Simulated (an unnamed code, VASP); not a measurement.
# TaCo2 in two plane-wave programs, part 2 of 3

One calculation is typed for both programs; each brings its own data sets. How far apart do they land? Of the first pair: The two relaxations start from unlike cells of this crystal (the structure described is the unnamed code's start), so only their ends are compared.

VASP 6.6.1 and the unnamed code.

So far: Set-up; the unnamed code: relaxation of cell and atoms, PBEsol.

**3. VASP: relaxation of cell and atoms, PBEsol**

Level of this step: PBEsol, spin-polarised from a ferromagnetic start; plane waves and PAW (Ta_pv, Co) (VASP).

Its own start cell and the same functional, mesh and smearing now go to VASP, with its own data sets.

Lines of VASP's logs that name or quote its potential files are left out.

Input file INCAR:

```
SYSTEM = TaCo2
PREC = Accurate
ENCUT = 600
EDIFF = 1E-07
NELM = 200
ISMEAR = 0
SIGMA = 0.1
LREAL = .FALSE.
ALGO = Normal
GGA = PS
NBANDS = 39
ISPIN = 2
MAGMOM = -0.03 -0.03 0.28 0.28 0.28 0.28
LASPH = .TRUE.
LMAXMIX = 4
LORBIT = 11
LWAVE = .FALSE.
LCHARG = .FALSE.
ISIF = 3
IBRION = 2
NSW = 80
EDIFFG = -0.005
GGA_COMPAT = .FALSE.
NELMIN = 4
KPAR = 2
```

Input file POSCAR:

```
TaCo2
1.0
    0.0000000000      3.3182093030      3.3182093030
    3.3182093030      0.0000000000      3.3182093030
    3.3182093030      3.3182093030      0.0000000000
Ta Co
2 4
Direct
    0.0000000000      0.0000000000      0.0000000000
    0.2500000000      0.2500000000      0.2500000000
    0.6250000000      0.6250000000      0.6250000000
    0.1250000000      0.6250000000      0.6250000000
    0.6250000000      0.6250000000      0.1250000000
    0.6250000000      0.1250000000      0.6250000000
```

Input file KPOINTS:

```
Automatic mesh
0
Gamma
8 8 8
0 0 0
```

Potentials, in the order of the species: Ta_pv and Co (PBE family, release 64).

Launch:

```console
$ mpirun -np 2 vasp_std
```

Numbers of over 12 decimals in the logs are rounded to 6 here.

The program printed:

```text
[banner, memory and clock lines left out]
running    2 mpi-ranks, on    1 nodes
 distrk:  each k-point on    1 cores,    2 groups
 distr:  one band on    1 cores,    1 groups

 POSCAR found type information on POSCAR TaCo
 POSCAR found :  2 types and       6 ions
|                                                                             |
|               ----> ADVICE to this user running VASP <----                  |
|                                                                             |
|     You enforced a specific xc type in the INCAR file but a different       |
|     [... a line on the potential file left out ...]
|     I HOPE YOU KNOW WHAT YOU ARE DOING!                                     |
|                                                                             |

 LDA part: xc-table for (Slater+PW92), standard interpolation
 POSCAR, INCAR and KPOINTS ok, starting setup
 FFT: planning ... GRIDC
 FFT: planning ... GRID_SOFT
 FFT: planning ... GRID
 WAVECAR not read
 entering main loop
       N       E                     dE             d eps       ncg     rms          rms(c)
DAV:   1     0.539188229414E+03    0.53919E+03   -0.29302E+04  4524   0.206E+03
DAV:   2    -0.209725303000E+02   -0.56016E+03   -0.54120E+03  4524   0.475E+02
DAV:   3    -0.637122429044E+02   -0.42740E+02   -0.38916E+02  5176   0.151E+02
DAV:   4    -0.657825290516E+02   -0.20703E+01   -0.20397E+01  5591   0.297E+01
DAV:   5    -0.658539847170E+02   -0.71456E-01   -0.71302E-01  6191   0.538E+00    0.359E+01
DAV:   6    -0.829029212805E+02   -0.17049E+02   -0.13058E+02  5480   0.136E+02    0.405E+01
DAV:   7    -0.580203968022E+02    0.24883E+02   -0.86982E+01  5493   0.862E+01    0.114E+01
DAV:   8    -0.578048284637E+02    0.21557E+00   -0.48744E+00  5863   0.128E+01    0.422E+00
DAV:   9    -0.576542973417E+02    0.15053E+00   -0.58007E-01  6491   0.690E+00    0.137E+00
DAV:  10    -0.576434839878E+02    0.10813E-01   -0.41790E-02  5730   0.141E+00    0.990E-01
DAV:  11    -0.576378709576E+02    0.56130E-02   -0.17412E-02  6118   0.675E-01    0.382E-01
DAV:  12    -0.576376576934E+02    0.21326E-03   -0.18160E-03  5527   0.346E-01    0.146E-01
DAV:  13    -0.576377591538E+02   -0.10146E-03   -0.20370E-04  6859   0.111E-01    0.942E-02
DAV:  14    -0.576378004991E+02   -0.41345E-04   -0.19219E-04  6327   0.112E-01    0.563E-02
DAV:  15    -0.576378442550E+02   -0.43756E-04   -0.12266E-04  6531   0.796E-02    0.540E-02
DAV:  16    -0.576378689691E+02   -0.24714E-04   -0.99794E-05  6784   0.908E-02    0.360E-02
DAV:  17    -0.576378682163E+02    0.75283E-06   -0.93465E-05  6415   0.756E-02    0.512E-03
DAV:  18    -0.576378684597E+02   -0.24335E-06   -0.75564E-06  5193   0.196E-02    0.569E-03
DAV:  19    -0.576378684989E+02   -0.39223E-07   -0.73741E-07  5575   0.595E-03
   1 F= -.57637868E+02 E0= -.57616781E+02  d E =-.576379E+02  mag=     0.9084
 curvature:   0.00 expect dE= 0.000E+00 dE for cont linesearch  0.000E+00
 trial: gam= 0.00000 g(F)=  0.281E-49 g(S)=  0.146E-03 ort = 0.000E+00 (trialstep = 0.100E+01)
 search vector abs. value=  0.146E-03
 bond charge predicted
       N       E                     dE             d eps       ncg     rms          rms(c)
DAV:   1    -0.576404556150E+02   -0.25872E-02   -0.41225E-02  4951   0.216E+00    0.526E-01
DAV:   2    -0.576574552673E+02   -0.17000E-01   -0.83240E-02  6270   0.301E+00    0.130E+00
DAV:   3    -0.576378035913E+02    0.19652E-01   -0.48646E-02  6329   0.235E+00    0.111E-01
DAV:   4    -0.576378535885E+02   -0.49997E-04   -0.20738E-03  5197   0.251E-01    0.843E-02
DAV:   5    -0.576378043175E+02    0.49271E-04   -0.86401E-05  5913   0.722E-02    0.444E-02
DAV:   6    -0.576377893452E+02    0.14972E-04   -0.39280E-05  5855   0.343E-02    0.124E-02
DAV:   7    -0.576377887581E+02    0.58712E-06   -0.45960E-06  5239   0.160E-02    0.454E-03
DAV:   8    -0.576377890187E+02   -0.26063E-06   -0.12786E-06  5848   0.890E-03    0.448E-03
DAV:   9    -0.576377892210E+02   -0.20232E-06   -0.32864E-07  3421   0.506E-03    0.200E-03
DAV:  10    -0.576377893836E+02   -0.16259E-06   -0.26892E-07  3385   0.440E-03    0.139E-03
DAV:  11    -0.576377894076E+02   -0.24018E-07   -0.80329E-08  2875   0.170E-03
   2 F= -.57637789E+02 E0= -.57616718E+02  d E =0.790912E-04  mag=     0.9209
 trial-energy change:    0.000079  1 .order    0.000074   -0.000146    0.000294
 step:   0.3166(harm=  0.3324)  dis= 0.00000  next Energy=   -57.637891 (dE=-0.230E-04)
 bond charge predicted
       N       E                     dE             d eps       ncg     rms          rms(c)
DAV:   1    -0.576391264045E+02   -0.13370E-02   -0.19207E-02  4930   0.147E+00    0.359E-01
DAV:   2    -0.576469008825E+02   -0.77745E-02   -0.37395E-02  6165   0.205E+00    0.875E-01
DAV:   3    -0.576378989475E+02    0.90019E-02   -0.22818E-02  6275   0.159E+00    0.761E-02
DAV:   4    -0.576379201936E+02   -0.21246E-04   -0.92179E-04  5179   0.168E-01    0.573E-02
DAV:   5    -0.576378974868E+02    0.22707E-04   -0.38702E-05  5934   0.484E-02    0.304E-02
DAV:   6    -0.576378909366E+02    0.65502E-05   -0.15627E-05  5927   0.218E-02    0.928E-03
DAV:   7    -0.576378908713E+02    0.65244E-07   -0.18173E-06  5266   0.991E-03    0.322E-03
DAV:   8    -0.576378909405E+02   -0.69223E-07   -0.50272E-07  4330   0.599E-03
   3 F= -.57637891E+02 E0= -.57616833E+02  d E =-.224417E-04  mag=     0.9139
 curvature:  -0.17 expect dE=-0.110E-05 dE for cont linesearch -0.110E-05
 trial: gam=-0.16758 g(F)=  0.345E-49 g(S)=  0.663E-05 ort = 0.311E-04 (trialstep = 0.863E+00)
 search vector abs. value=  0.301E-06
 reached required accuracy - stopping structural energy minimisation
```

Hardware: 2 MPI ranks of Intel Xeon Platinum 8488C (Sapphire Rapids), shared host.

OUTCAR, selected parts (step 3):

```text
ion  position               nearest neighbor table
   1  0.000  0.000  0.000-   3 2.75   5 2.75   6 2.75   3 2.75   4 2.75   5 2.75   3 2.75   4 2.75
                             6 2.75   4 2.75   5 2.75   6 2.75   2 2.87   2 2.87   2 2.87   2 2.87
   2  0.250  0.250  0.250-   4 2.75   5 2.75   6 2.75   3 2.75   4 2.75   6 2.75   3 2.75   4 2.75
                             5 2.75   3 2.75   5 2.75   6 2.75   1 2.87   1 2.87   1 2.87   1 2.87
   3  0.625  0.625  0.625-   4 2.35   5 2.35   6 2.35   5 2.35   6 2.35   4 2.35   1 2.75   2 2.75
                             1 2.75   2 2.75   1 2.75   2 2.75
   4  0.125  0.625  0.625-   3 2.35   5 2.35   6 2.35   3 2.35   5 2.35   6 2.35   2 2.75   1 2.75
                             1 2.75   2 2.75   2 2.75   1 2.75
   5  0.625  0.625  0.125-   3 2.35   3 2.35   4 2.35   6 2.35   6 2.35   4 2.35   1 2.75   2 2.75
                             1 2.75   2 2.75   1 2.75   2 2.75
   6  0.625  0.125  0.625-   3 2.35   5 2.35   3 2.35   4 2.35   5 2.35   4 2.35   2 2.75   1 2.75
                             2 2.75   2 2.75   1 2.75   1 2.75

  LATTYP: Found a face centered cubic cell.
 ALAT       =     6.6364186060

 Subroutine GETGRP returns: Found 48 space group operations
 (whereof 24 operations were pure point group operations)

The static configuration has the point symmetry T_d .
 The point group associated with its full space group is O_h .

 Found     29 irreducible k-points:

   k-points           NKPTS =     29   k-points in BZ     NKDIM =     29   number of bands    NBANDS=     39

   dimension x,y,z NGX =    40 NGY =   40 NGZ =   40
   dimension x,y,z NGXF=    80 NGYF=   80 NGZF=   80

   ENCUT  =  600.0 eV  44.10 Ry    6.64 a.u.   9.37  9.37  9.37*2*pi/ulx,y,z

   NELECT =      58.0000    total number of electrons

 k-points in reciprocal lattice and weights: Automatic mesh
   0.00000000  0.00000000  0.00000000       0.002
   0.12500000  0.00000000  0.00000000       0.016
   0.25000000  0.00000000  0.00000000       0.016
   0.37500000  0.00000000  0.00000000       0.016
   0.50000000  0.00000000  0.00000000       0.008
   0.12500000  0.12500000  0.00000000       0.012
   0.25000000  0.12500000  0.00000000       0.047
   0.37500000  0.12500000  0.00000000       0.047
   0.50000000  0.12500000  0.00000000       0.047
[...]
-0.37500000  0.50000000  0.12500000       0.023
  -0.25000000  0.50000000  0.25000000       0.012

 average (electrostatic) potential at core
       1 -33.2757       2 -33.2757       3 -79.1236       4 -79.1236       5 -79.1236
       6 -79.1236

 E-fermi :   9.1519

 spin component 1
 k-point     1 :       0.0000    0.0000    0.0000
  band No.  band energies     occupation
    ...
     25       8.2554      1.00000
     26       8.2554      1.00000
     27       8.3474      1.00000
     28       8.3474      1.00000
     29       8.3474      1.00000
     30       9.7662      0.00000
     31       9.7662      0.00000
     32       9.7662      0.00000
     33      10.1129      0.00000
     34      10.1129      0.00000
    ...

 k-point     2 :       0.1250    0.0000    0.0000
  band No.  band energies     occupation
    ...
     25       8.2969      1.00000
     26       8.2969      1.00000
     27       8.3374      1.00000
     28       8.5046      1.00000
     29       8.5046      1.00000
     30       9.1545      0.48519
     31       9.7659      0.00000
     32       9.7659      0.00000
     33       9.7662      0.00000
     34      10.0843      0.00000
    ...

 k-point     3 :       0.2500    0.0000    0.0000
  band No.  band energies     occupation
    ...
     26       8.3479      1.00000
     27       8.3479      1.00000
     28       8.6454      1.00000
     29       8.8377      1.00000
     30       8.8377      1.00000
     31       9.5195      0.00000
     32       9.5195      0.00000
     33       9.7661      0.00000
     34      10.2104      0.00000
     35      10.2104      0.00000
    ...

 k-point     4 :       0.3750    0.0000    0.0000
  band No.  band energies     occupation
    ...
     26       8.4461      1.00000
     27       8.4461      1.00000
     28       9.0539      0.91710
     29       9.0954      0.78780
     30       9.0954      0.78780
     31       9.3335      0.00510
     32       9.3335      0.00510
     33       9.7660      0.00000
     34      10.3363      0.00000
     35      10.3363      0.00000
    ...

 k-point     5 :       0.5000    0.0000    0.0000
  band No.  band energies     occupation
    ...
     25       8.2799      1.00000
     26       8.5667      1.00000
     27       8.5667      1.00000
     28       8.8467      0.99999
     29       8.8467      0.99999
     30       9.5635      0.00000
     31       9.5635      0.00000
     32       9.7015      0.00000
     33       9.7660      0.00000
     34      10.3541      0.00000
    ...

 k-point     6 :       0.1250    0.1250    0.0000
  band No.  band energies     occupation
    ...
     26       8.3415      1.00000
     27       8.5009      1.00000
     28       8.5087      1.00000
     29       8.5087      1.00000
     30       8.9888      0.98943
     31       9.7302      0.00000
     32       9.7626      0.00000
     33       9.7626      0.00000
     34      10.1710      0.00000
     35      10.1710      0.00000
    ...

  Total        0.0165775      0.0165775      0.0165775      0.0000000      0.0000000     -0.0000000
  in kB        0.3632697      0.3632697      0.3632697      0.0000000      0.0000000     -0.0000000
  external PRESSURE =       0.3632697 kB  Pullay stress =       0.0000000 kB

  energy-cutoff  :      600.00
  volume of cell :       73.11
      direct lattice vectors                 reciprocal lattice vectors
    -0.000000000  3.318866987  3.318866987    -0.150653823  0.150653823  0.150653823
     3.318866987  0.000000000  3.318866987     0.150653823 -0.150653823  0.150653823
     3.318866987  3.318866987 -0.000000000     0.150653823  0.150653823 -0.150653823

 POSITION                                       TOTAL-FORCE (eV/Angst)
 -----------------------------------------------------------------------------------
      0.00000      0.00000      0.00000        -0.000000     -0.000000      0.000000
      1.65943      1.65943      1.65943         0.000000      0.000000     -0.000000
      4.14858      4.14858      4.14858         0.000000     -0.000000      0.000000
      4.14858      2.48915      2.48915         0.000000     -0.000000      0.000000
      2.48915      2.48915      4.14858         0.000000     -0.000000      0.000000
      2.48915      4.14858      2.48915         0.000000     -0.000000      0.000000
 -----------------------------------------------------------------------------------
    total drift:                                0.000000      0.000000      0.000000

  FREE ENERGIE OF THE ION-ELECTRON SYSTEM (eV)
  ---------------------------------------------------
  free  energy   TOTEN  =       -57.6378909405 eV

  energy  without entropy=      -57.5957750747  energy(sigma->0) =      -57.61683301

 reached required accuracy - stopping structural energy minimisation

 total charge
# of ion       s       p       d       tot
------------------------------------------
    1        0.377   6.204   2.292   8.873
    2        0.377   6.204   2.292   8.873
    3        0.546   0.644   7.346   8.536
    4        0.546   0.644   7.346   8.536
    5        0.546   0.644   7.346   8.536
    6        0.546   0.644   7.346   8.536
--------------------------------------------------
tot          2.938  14.985  33.969  51.892

 magnetization (x)
# of ion       s       p       d       tot
------------------------------------------
    1        0.003  -0.003  -0.027  -0.027
    2        0.003  -0.003  -0.027  -0.027
    3       -0.001   0.003   0.241   0.244
    4       -0.001   0.003   0.241   0.244
    5       -0.001   0.003   0.241   0.244
    6       -0.001   0.003   0.241   0.244
--------------------------------------------------
tot          0.004   0.005   0.912   0.921

[... 6 further parts left out ...]
```

The magnetic state follows from one typed start and may not be the lowest. The run keeps the 48 symmetry operations of its start, so it cannot find a distortion of lower symmetry.

**4. Side by side**

Known differences besides the potentials themselves: VASP starts from the moments at which the unnamed code ended; the data sets hold 94 valence electrons in the unnamed code (on its default PAW (the set named soft_2) files) and 58 in VASP; the cutoff is 420 eV in the unnamed code and 600 eV in VASP; the unnamed code makes its cores anew for this functional, VASP keeps those of its PBE data sets; the unnamed code adds a Pulay correction to the stress that steers its cell, VASP none; site moments are counted in spheres of each program's own size. Total energies have different zeros and are not compared.

Both answers:

```csv
quantity,unnamed code,VASP,difference
volume (Å³),73.28,73.11,+0.23 %
"edge a after relaxation, in the typed setting (Å)",4.697,4.694,+0.07 %
total moment (μB),1.03,0.91,+0.11
moment on Co4 (μB),0.28,0.24,+0.03
moment on Co3 (μB),0.28,0.24,+0.03
moment on Co6 (μB),0.28,0.24,+0.03
moment on Co5 (μB),0.28,0.24,+0.03
```

**5. The unnamed code: relaxation of cell and atoms, PBEsol, DFT+U**

The relaxed volume is the usual yardstick between codes: in a stiff, nearly cubic crystal its relative difference is about their pressure difference at one cell divided by the bulk modulus.

The cell is taken from a series of runs on this material, whose earlier steps may have relaxed, scaled, displaced or heated it; both programs get it as it stands.

Input file input.yaml:

```yaml
crystal:
  lattice:
    - [0.0, 3.355, 3.355]
    - [3.355, 0.0, 3.355]
    - [3.355, 3.355, 0.0]
  atoms:
    - { symbol: Ta, position: [0.0, 0.0, 0.0] }
    - { symbol: Ta, position: [0.25, 0.25, 0.25] }
    - { symbol: Co, position: [0.625, 0.625, 0.625], spin: 3.0 }
    - { symbol: Co, position: [0.125, 0.625, 0.625], spin: 3.0 }
    - { symbol: Co, position: [0.625, 0.625, 0.125], spin: 3.0 }
    - { symbol: Co, position: [0.625, 0.125, 0.625], spin: 3.0 }
kpoints:
  mp_grid: { grid: [8, 8, 8] }
hamiltonian:
  xc: pbesol
  hubbard:
    sites: [{ species: Co, l: d, u_eff: 3.32 }]
    projectors: ortho-atomic
scf:
  occupations: { method: gaussian, width: 0.1 }
output:
  forces: true
  stress: true
  eigenvalues: true
  populations: true
  write_density: true
  write_potential: true
  elf: true
  volumetric_format: npy
magnetization:
  spin_polarized: true
relax:
  adjacent_minimum: "off"
  f_tol: 0.005
  max_steps: 60
  cell: { stress_tol: 0.03 }
```

Launch:

```console
$ dft run input.yaml --threads 4 --pin off --max-ram 16384MiB --backend cpu --events-out ev --progress --plain --runs-dir out
```

The program printed:

```text
[...]
Crystal: 6 atoms, lattice volume = 75.528 Å³
Basis set: ecut = 420 eV, 1459 PW (Γ), exchange–correlation on 64×64×64 points (8 copies of the dense FFT grid, shifted against one another)
Bands: 64, of which v1, the nominal top of the filled ones, is band 47 counted from 1 (46 counted from 0)
Symmetry: 48 space group operations
[...]
- { symbol: Co, position: [0.625, 0.625, 0.125] }
    - { symbol: Co, position: [0.625, 0.125, 0.625] }
--- Löwdin populations: 6 sites ---
  site symbol       q [e]    m [muB]
     0     Ta     13.0791     0.1495
     1     Ta     13.0791     0.1495
     2     Co     16.6954     1.4807
     3     Co     16.6954     1.4807
     4     Co     16.6954     1.4807
     5     Co     16.6954     1.4807
  spilling = 0.011279 (of n_electrons = 94.000000)
[key lines of the parts left out:]
SCF converged after 13 iterations
Magnetization: 6.0179 μB (50.0089 up, 43.9911 down)
Free energy (F): -39976.531428 eV
Fermi energy:    19.551550 eV
P = ⅓ Tr σ = 0.0209 GPa (0.209 kbar)
```

The job ended after 32 s (4 threads of Arm Neoverse V2, shared host; peak memory 0.72 GiB).

[end of part 2 of 3]

[Lines on the potential files, build, host, timing and source positions are cut from VASP's logs without a mark.]

[Logs are printed without paths, hosts, clocks, repeated set-up lines and the standing remarks that a program may print on its own settings, such as how far it seeks lower states.]

[Hosts, paths, dates, database ids (printed as entryN), source tags and the programs' standing remarks are cut or masked in the printed files.]

[VASP runs that did not converge can be left out without a line of their own.]
